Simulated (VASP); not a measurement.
# PbAu2 (Fd-3m) in VASP: a series of runs

PbAu2 is run at these levels: r2SCAN; tasks: single point.

Program: VASP 6.6.1. These are calculated values, not measurements. Logs are shortened: lines on timing, memory, paths and dates and some standing lists are left out, and cuts for length are marked.

## Step 1: The cell of the first run

The structure is cubic, space group Fd-3m (No. 227). The conventional cell has a = 7.879 Å, b = 7.879 Å, c = 7.879 Å, α = 90.00°, β = 90.00°, γ = 90.00°. Pb (site symmetry -43m) has 12 Au at 3.27 Å and 4 Pb at 3.41 Å within 4.3 Å. Au (site symmetry -3m) has 6 Au at 2.79 Å and 6 Pb at 3.27 Å within 3.7 Å.

## Step 2: Single point, r2SCAN

POSCAR

```
PbAu2
1.0
    0.0000000000      3.9393050700      3.9393050700
    3.9393050700      0.0000000000      3.9393050700
    3.9393050700      3.9393050700      0.0000000000
Pb Au
2 4
Direct
    0.0000000000      0.0000000000      0.0000000000
    0.2500000000      0.2500000000      0.2500000000
    0.6250000000      0.6250000000      0.6250000000
    0.1250000000      0.6250000000      0.6250000000
    0.6250000000      0.6250000000      0.1250000000
    0.6250000000      0.1250000000      0.6250000000
```

INCAR.step1

```
SYSTEM = PbAu2
PREC = Accurate
ENCUT = 520
ISMEAR = -1
SIGMA = 0.1
LREAL = .False.
LASPH = .True.
NELM = 100
NBANDS = 45
GGA = PE
ALGO = Normal
EDIFF = 1E-4
LWAVE = .True.
LCHARG = .False.
```

INCAR.step2

```
SYSTEM = PbAu2
PREC = Accurate
ENCUT = 520
EDIFF = 1E-6
ISMEAR = -1
SIGMA = 0.1
LREAL = .False.
LASPH = .True.
NELM = 100
ALGO = Normal
ISIF = 2
LWAVE = .False.
LCHARG = .False.
METAGGA = R2SCAN
LMIXTAU = .True.
NBANDS = 45
ISTART = 1
```

KPOINTS

```
regular mesh
0
Gamma
  7 7 7
  0 0 0
```

Potentials or basis: VASP PAW PBE potentials, release 64 (Pb_d, Au).

Command:

```
> cat potpaw_PBE.64/Pb_d/POTCAR potpaw_PBE.64/Au/POTCAR > POTCAR
> cp INCAR.step1 INCAR
> mpirun -np 1 vasp_std > vasp.out
> cp INCAR.step2 INCAR
> mpirun -np 1 vasp_std > vasp.out
```

OUTCAR:

```text
SYSTEM = PbAu2
   PREC = Accurate
   ENCUT = 520
   EDIFF = 1E-6
   ISMEAR = -1
   LREAL = .False.
   LASPH = .True.
   NELM = 100
   ISIF = 2
   METAGGA = R2SCAN
   ISTART = 1

 ion  position               nearest neighbor table
   1  0.000  0.000  0.000-   6 3.27   4 3.27   3 3.27   5 3.27   5 3.27   5 3.27   3 3.27   4 3.27
                             6 3.27   4 3.27   3 3.27   6 3.27   2 3.41   2 3.41   2 3.41   2 3.41
   2  0.250  0.250  0.250-   5 3.27   3 3.27   4 3.27   6 3.27   4 3.27   6 3.27   3 3.27   6 3.27
                             5 3.27   3 3.27   5 3.27   4 3.27   1 3.41   1 3.41   1 3.41   1 3.41
   3  0.625  0.625  0.625-   4 2.79   5 2.79   6 2.79   5 2.79   6 2.79   4 2.79   1 3.27   2 3.27
                             1 3.27   2 3.27   1 3.27   2 3.27
   4  0.125  0.625  0.625-   3 2.79   5 2.79   6 2.79   3 2.79   5 2.79   6 2.79   2 3.27   1 3.27
                             2 3.27   1 3.27   1 3.27   2 3.27
   5  0.625  0.625  0.125-   3 2.79   3 2.79   4 2.79   6 2.79   6 2.79   4 2.79   1 3.27   2 3.27
                             1 3.27   2 3.27   1 3.27   2 3.27
   6  0.625  0.125  0.625-   3 2.79   5 2.79   3 2.79   4 2.79   5 2.79   4 2.79   1 3.27   2 3.27
                             2 3.27   1 3.27   1 3.27   2 3.27

  LATTYP: Found a face centered cubic cell.
 ALAT       =     7.8786101400

  Lattice vectors:

 A1 = (   0.0000000000,   3.9393050700,   3.9393050700)
 A2 = (   3.9393050700,   0.0000000000,   3.9393050700)
 A3 = (   3.9393050700,   3.9393050700,   0.0000000000)

Analysis of symmetry for initial positions (statically):
=====================================================================
 Subroutine PRICEL returns:
 Original cell was already a primitive cell.

 Routine SETGRP: Setting up the symmetry group for a
 face centered cubic supercell.

 Subroutine GETGRP returns: Found 48 space group operations
 (whereof 24 operations were pure point group operations)
 out of a pool of 48 trial point group operations.

The static configuration has the point symmetry T_d .
 The point group associated with its full space group is O_h .

Analysis of symmetry for dynamics (positions and initial velocities):
=====================================================================
 Subroutine PRICEL returns:
 Original cell was already a primitive cell.

 Routine SETGRP: Setting up the symmetry group for a
 face centered cubic supercell.

 Subroutine GETGRP returns: Found 48 space group operations
 (whereof 24 operations were pure point group operations)
 out of a pool of 48 trial point group operations.

The dynamic configuration has the point symmetry T_d .
 The point group associated with its full space group is O_h .

 Subroutine INISYM returns: Found 48 space group operations
 (whereof 24 operations are pure point group operations),
 and found     1 'primitive' translations

----------------------------------------------------------------------------------------

                                     Primitive cell

  volume of cell :     122.2613

  direct lattice vectors                    reciprocal lattice vectors
     0.000000000  3.939305070  3.939305070    -0.126925940  0.126925940  0.126925940
     3.939305070  0.000000000  3.939305070     0.126925940 -0.126925940  0.126925940
     3.939305070  3.939305070  0.000000000     0.126925940  0.126925940 -0.126925940

  length of vectors
     5.571018656  5.571018656  5.571018656     0.219842177  0.219842177  0.219842177

  position of ions in fractional coordinates (direct lattice)
     0.000000000  0.000000000  0.000000000
     0.250000000  0.250000000  0.250000000
     0.625000000  0.625000000  0.625000000
     0.125000000  0.625000000  0.625000000
     0.625000000  0.625000000  0.125000000
     0.625000000  0.125000000  0.625000000

  ion indices of the primitive-cell ions
   primitive index   ion index
                 1           1
                 2           2
                 3           3
                 4           4
                 5           5
                 6           6

----------------------------------------------------------------------------------------

 KPOINTS: regular mesh

Automatic generation of k-mesh.
 Grid dimensions read from file:
 generate k-points for:    7    7    7

 Generating k-lattice:

  Cartesian coordinates                     Fractional coordinates (reciprocal lattice)
    -0.018132277  0.018132277  0.018132277     0.142857143  0.000000000  0.000000000
     0.018132277 -0.018132277  0.018132277     0.000000000  0.142857143  0.000000000
     0.018132277  0.018132277 -0.018132277     0.000000000  0.000000000  0.142857143

  Length of vectors
     0.031406025  0.031406025  0.031406025

  Shift w.r.t. Gamma in fractional coordinates (k-lattice)
     0.000000000  0.000000000  0.000000000

 Subroutine IBZKPT returns following result:
 ===========================================

 Found     20 irreducible k-points:

 Following reciprocal coordinates:
            Coordinates               Weight
  0.000000  0.000000  0.000000      1.000000
  0.142857  0.000000  0.000000      8.000000
  0.285714  0.000000  0.000000      8.000000
  0.428571  0.000000  0.000000      8.000000
  0.142857  0.142857  0.000000      6.000000
  0.285714  0.142857  0.000000     24.000000
[... 12 lines left out ...]
 -0.428571  0.428571  0.142857     24.000000
 -0.285714  0.428571  0.142857     24.000000
   k-points           NKPTS =     20   k-points in BZ     NKDIM =     20   number of bands    NBANDS=     45
   number of dos      NEDOS =    301   number of ions     NIONS =      6
   total plane-waves  NPLWV =  74088
   dimension x,y,z NGX =    42 NGY =   42 NGZ =   42
   dimension x,y,z NGXF=    84 NGYF=   84 NGZF=   84
   ions per type =               2   4
   NGX,Y,Z   is equivalent  to a cutoff of  12.53, 12.53, 12.53 a.u.
   NGXF,Y,Z  is equivalent  to a cutoff of  25.07, 25.07, 25.07 a.u.
 SYSTEM =  PbAu2
   PREC   = accura    normal or accurate (medium, high low for compatibility)
   ISTART =      1    job   : 0-new  1-cont  2-samecut
   ICHARG =      0    charge: 1-file 2-atom 10-const
   ISPIN  =      1    spin polarized calculation?
   LNONCOLLINEAR =      F non collinear calculations
   LSORBIT =      F    spin-orbit coupling
   LASPH  =      T    aspherical Exc in radial PAW
   ENCUT  =  520.0 eV  38.22 Ry    6.18 a.u.  10.36 10.36 10.36*2*pi/ulx,y,z
   NELM   =    100;   NELMIN=  2; NELMDL=  0     # of ELM steps
   EDIFF  = 0.1E-05   stopping-criterion for ELM
   LREAL  =      F    real-space projection
   EDIFFG = 0.1E-04   stopping-criterion for IOM
   NSW    =      0    number of steps for IOM
   IBRION =     -1    ionic relax: 0-MD 1-quasi-New 2-CG
   NFREE  =      0    steps in history (QN), initial steepest desc. (CG)
   ISIF   =      2    stress and relaxation
   ISYM   =      2    0-nonsym 1-usesym 2-fastsym
   POTIM  = 0.5000    time-step for ionic-motion
   TEBEG  =    0.0;   TEEND  =   0.0 temperature during run
   PSTRESS=    0.0 pullay stress
   NELECT =      72.0000    total number of electrons
   NUPDOWN=      -1.0000    fix difference up-down
   EMIN   =  10.00;   EMAX   =-10.00  energy-range for DOS
   EFERMI =   0.00;   METHOD = LEGACY
   ISMEAR =    -1;   SIGMA  =   0.10  broadening in eV -4-tet -1-fermi 0-gaus
   EFERMI_NEDOS =   21; number of points for ismear=-14 and -15
   IALGO  =     38    algorithm
   IMIX   =      4    mixing-type and parameters
     AMIX     =   0.40;   BMIX     =  1.00
     AMIX_MAG =   1.60;   BMIX_MAG =  1.00
  volume/ion in A,a.u.               =      20.38       137.51
  Fermi-wavevector in a.u.,A,eV,Ry     =   1.372217  2.593114 25.619482  1.882979
  Thomas-Fermi vector in A             =   2.497844
   LORBIT       =      0    0 simple, 1 ext, 2 COOP (PROOUT), +10 PAW based schemes
   METAGGA = R2SCAN    functional components
   LHFCALC =     F    Hartree Fock is set to
   AEXX    =    0.0000 exact exchange contribution
   IVDW    =     0    specifies the selected vdW correction
   LEPSILON=     F    determine dielectric tensor
   LRPA    =     F    only Hartree local field effects (RPA)
 non-spin polarized calculation
  energy-cutoff  :      520.00
  volume of cell :      122.26
 maximum number of plane-waves:      3308
 NGX is ok and might be reduce to    42
   NGX = 21   NGY = 21   NGZ = 21

 number of electron      71.9999994 magnetization

 Free energy of the ion-electron system (eV)
  ---------------------------------------------------
  ext. energy  EPLUGINS =         0.00000000
  ---------------------------------------------------
  free energy    TOTEN  =      -315.15755600 eV

  energy without entropy =     -315.10376087  energy(sigma->0) =     -315.13065843

 E-fermi :   8.9292     XC(G=0): -12.6905

 val. band max:        8.8657234496   @ k =  -0.2857   0.4286   0.1429
 cond. band min:       8.9480237196   @ k =   0.4286   0.2857   0.1429
 fundamental gap:      0.0823002700
 Fermi energy:         8.9291625788

 k-point     1 :       0.0000    0.0000    0.0000
  band No.  band energies     occupation
      1      -8.7337      2.00000
      2      -8.7337      2.00000
      3      -8.7337      2.00000
      4      -8.7070      2.00000
      5      -8.7070      2.00000
      6      -8.5508      2.00000
[... 37 lines left out ...]
     44      13.0936      0.00000
     45      13.0936      0.00000

 k-point     2 :       0.1429    0.0000    0.0000
  band No.  band energies     occupation
      1      -8.7414      2.00000
      2      -8.7414      2.00000
      3      -8.7299      2.00000
      4      -8.6972      2.00000
      5      -8.6972      2.00000
      6      -8.5659      2.00000
[... 37 lines left out ...]
     44      14.0891      0.00000
     45      14.1241      0.00000

 k-point     3 :       0.2857    0.0000    0.0000
  band No.  band energies     occupation
      1      -8.7479      2.00000
      2      -8.7479      2.00000
      3      -8.7248      2.00000
      4      -8.6868      2.00000
      5      -8.6868      2.00000
      6      -8.5776      2.00000
[... 37 lines left out ...]
     44      15.6818      0.00000
     45      15.6818      0.00000

 k-point     4 :       0.4286    0.0000    0.0000
  band No.  band energies     occupation
      1      -8.7482      2.00000
      2      -8.7482      2.00000
      3      -8.7249      2.00000
      4      -8.6852      2.00000
      5      -8.6852      2.00000
      6      -8.5815      2.00000
[... 709 lines left out ...]
     44      15.9087      0.00000
     45      16.9238      0.00000

 k-point    19 :      -0.4286    0.4286    0.1429
  band No.  band energies     occupation
      1      -8.7660      2.00000
      2      -8.7657      2.00000
      3      -8.6998      2.00000
      4      -8.6631      2.00000
      5      -8.6498      2.00000
      6      -8.6183      2.00000
[... 37 lines left out ...]
     44      15.4670      0.00000
     45      16.0958      0.00000

 k-point    20 :      -0.2857    0.4286    0.1429
  band No.  band energies     occupation
      1      -8.7736      2.00000
      2      -8.7656      2.00000
      3      -8.6848      2.00000
      4      -8.6496      2.00000
      5      -8.6471      2.00000
      6      -8.6281      2.00000
[... 37 lines left out ...]
     44      15.8419      0.00000
     45      16.1817      0.00000

------------------------ aborting loop because EDIFF is reached ----------------------------------------

  FORCE on cell =-STRESS in cart. coord.  units (eV):
  Direction    XX          YY          ZZ          XY          YZ          ZX
  --------------------------------------------------------------------------------------
  -------------------------------------------------------------------------------------
  Total        5.4528924      5.4528924      5.4528924      0.0000000     -0.0000000     -0.0000000
  in kB       71.4576404     71.4576404     71.4576404      0.0000000     -0.0000000     -0.0000000
  external PRESSURE =      71.4576404 kB  Pullay stress =       0.0000000 kB

 VOLUME and BASIS-vectors are now :
 -----------------------------------------------------------------------------
  energy-cutoff  :      520.00
  volume of cell :      122.26
      direct lattice vectors                 reciprocal lattice vectors
     0.000000000  3.939305070  3.939305070    -0.126925940  0.126925940  0.126925940
     3.939305070  0.000000000  3.939305070     0.126925940 -0.126925940  0.126925940
     3.939305070  3.939305070  0.000000000     0.126925940  0.126925940 -0.126925940

 POSITION                                       TOTAL-FORCE (eV/Angst)
 -----------------------------------------------------------------------------------
      0.00000      0.00000      0.00000         0.000000      0.000000      0.000000
      1.96965      1.96965      1.96965        -0.000000     -0.000000     -0.000000
      4.92413      4.92413      4.92413        -0.000000      0.000000      0.000000
      4.92413      2.95448      2.95448        -0.000000      0.000000      0.000000
      2.95448      2.95448      4.92413        -0.000000     -0.000000      0.000000
      2.95448      4.92413      2.95448        -0.000000     -0.000000      0.000000
 -----------------------------------------------------------------------------------
    total drift:                                0.000000      0.000000      0.000000

  FREE ENERGIE OF THE ION-ELECTRON SYSTEM (eV)
  ---------------------------------------------------
  free  energy   TOTEN  =      -315.1575559965 eV

  energy  without entropy=     -315.1037608668  energy(sigma->0) =     -315.13065843
```

It took 3.4 min on 1 thread of Intel Xeon 6975P-C (Granite Rapids), shared host; peak memory 0.33 GiB.

What came out:

```
Free energy            : -315.1576 eV
Pressure               : 7.1 GPa
Band gap on the k mesh : zero (bands 36 and 37 overlap by 0.09 eV)
```

Caveat: the cell stands under pressure; the PAW data sets were made with another functional, which shifts forces and pressure a little; spin-orbit coupling is left out, which moves the levels of the heavy elements.

## Step 3: Single point, r2SCAN

This run uses another cell than the first one, of 20.81 Å³/atom.

Edit POSCAR of step 2 so:

```diff
@@ -2,5 +2,5 @@
 1.0
-    0.0000000000      3.9393050700      3.9393050700
-    3.9393050700      0.0000000000      3.9393050700
-    3.9393050700      3.9393050700      0.0000000000
+    0.0000000000      3.9670475700      3.9670475700
+    3.9670475700      0.0000000000      3.9670475700
+    3.9670475700      3.9670475700      0.0000000000
 Pb Au
```

INCAR.step1

```
SYSTEM = PbAu2
ALGO = Normal
EDIFF = 1E-4
ENCUT = 520
GGA = PE
ISMEAR = -1
LASPH = .TRUE.
LCHARG = .FALSE.
LREAL = .FALSE.
LWAVE = .TRUE.
NBANDS = 45
NELM = 100
PREC = Accurate
SIGMA = 0.1
```

INCAR.step2

```
SYSTEM = PbAu2
ALGO = Normal
EDIFF = 1E-6
ENCUT = 520
ISIF = 2
ISMEAR = -1
ISTART = 1
LASPH = .TRUE.
LCHARG = .FALSE.
LMIXTAU = .TRUE.
LREAL = .FALSE.
LWAVE = .FALSE.
METAGGA = R2SCAN
NBANDS = 45
NELM = 100
PREC = Accurate
SIGMA = 0.1
```

KPOINTS

```
k-points
0
G
  7 7 7
  0 0 0
```

Potentials or basis: VASP PAW PBE potentials, release 64 (Pb_d, Au).

Command:

```
> cat potpaw_PBE.64/Pb_d/POTCAR potpaw_PBE.64/Au/POTCAR > POTCAR
> cp INCAR.step1 INCAR
> mpirun -np 1 vasp_std > vasp.out
> cp INCAR.step2 INCAR
> mpirun -np 1 vasp_std > vasp.out
```

It took 3.4 min on 1 thread of Intel Xeon 6975P-C (Granite Rapids), shared host; peak memory 0.33 GiB.

The run converged. Its results:

- Free energy: -315.2532 eV
- Pressure: 4.5 GPa
- Band gap on the k mesh: zero (bands 36 and 37 overlap by 0.09 eV)

Levels at points of the mesh, in eV from the Fermi level:
```
           k point  band 32  band 33  band 34  band 35  band 36  band 37  band 38  band 39  band 40  band 41
(0.00, 0.00, 0.00)    -1.65    -1.65    -0.95    -0.95    -0.95     0.49     1.39     1.39     1.39     3.06
```

Caveat: the cell stands under pressure; the PAW data sets were made with another functional, which shifts forces and pressure a little; spin-orbit coupling is left out, which moves the levels of the heavy elements.

(Continued in part 2 of 2.)
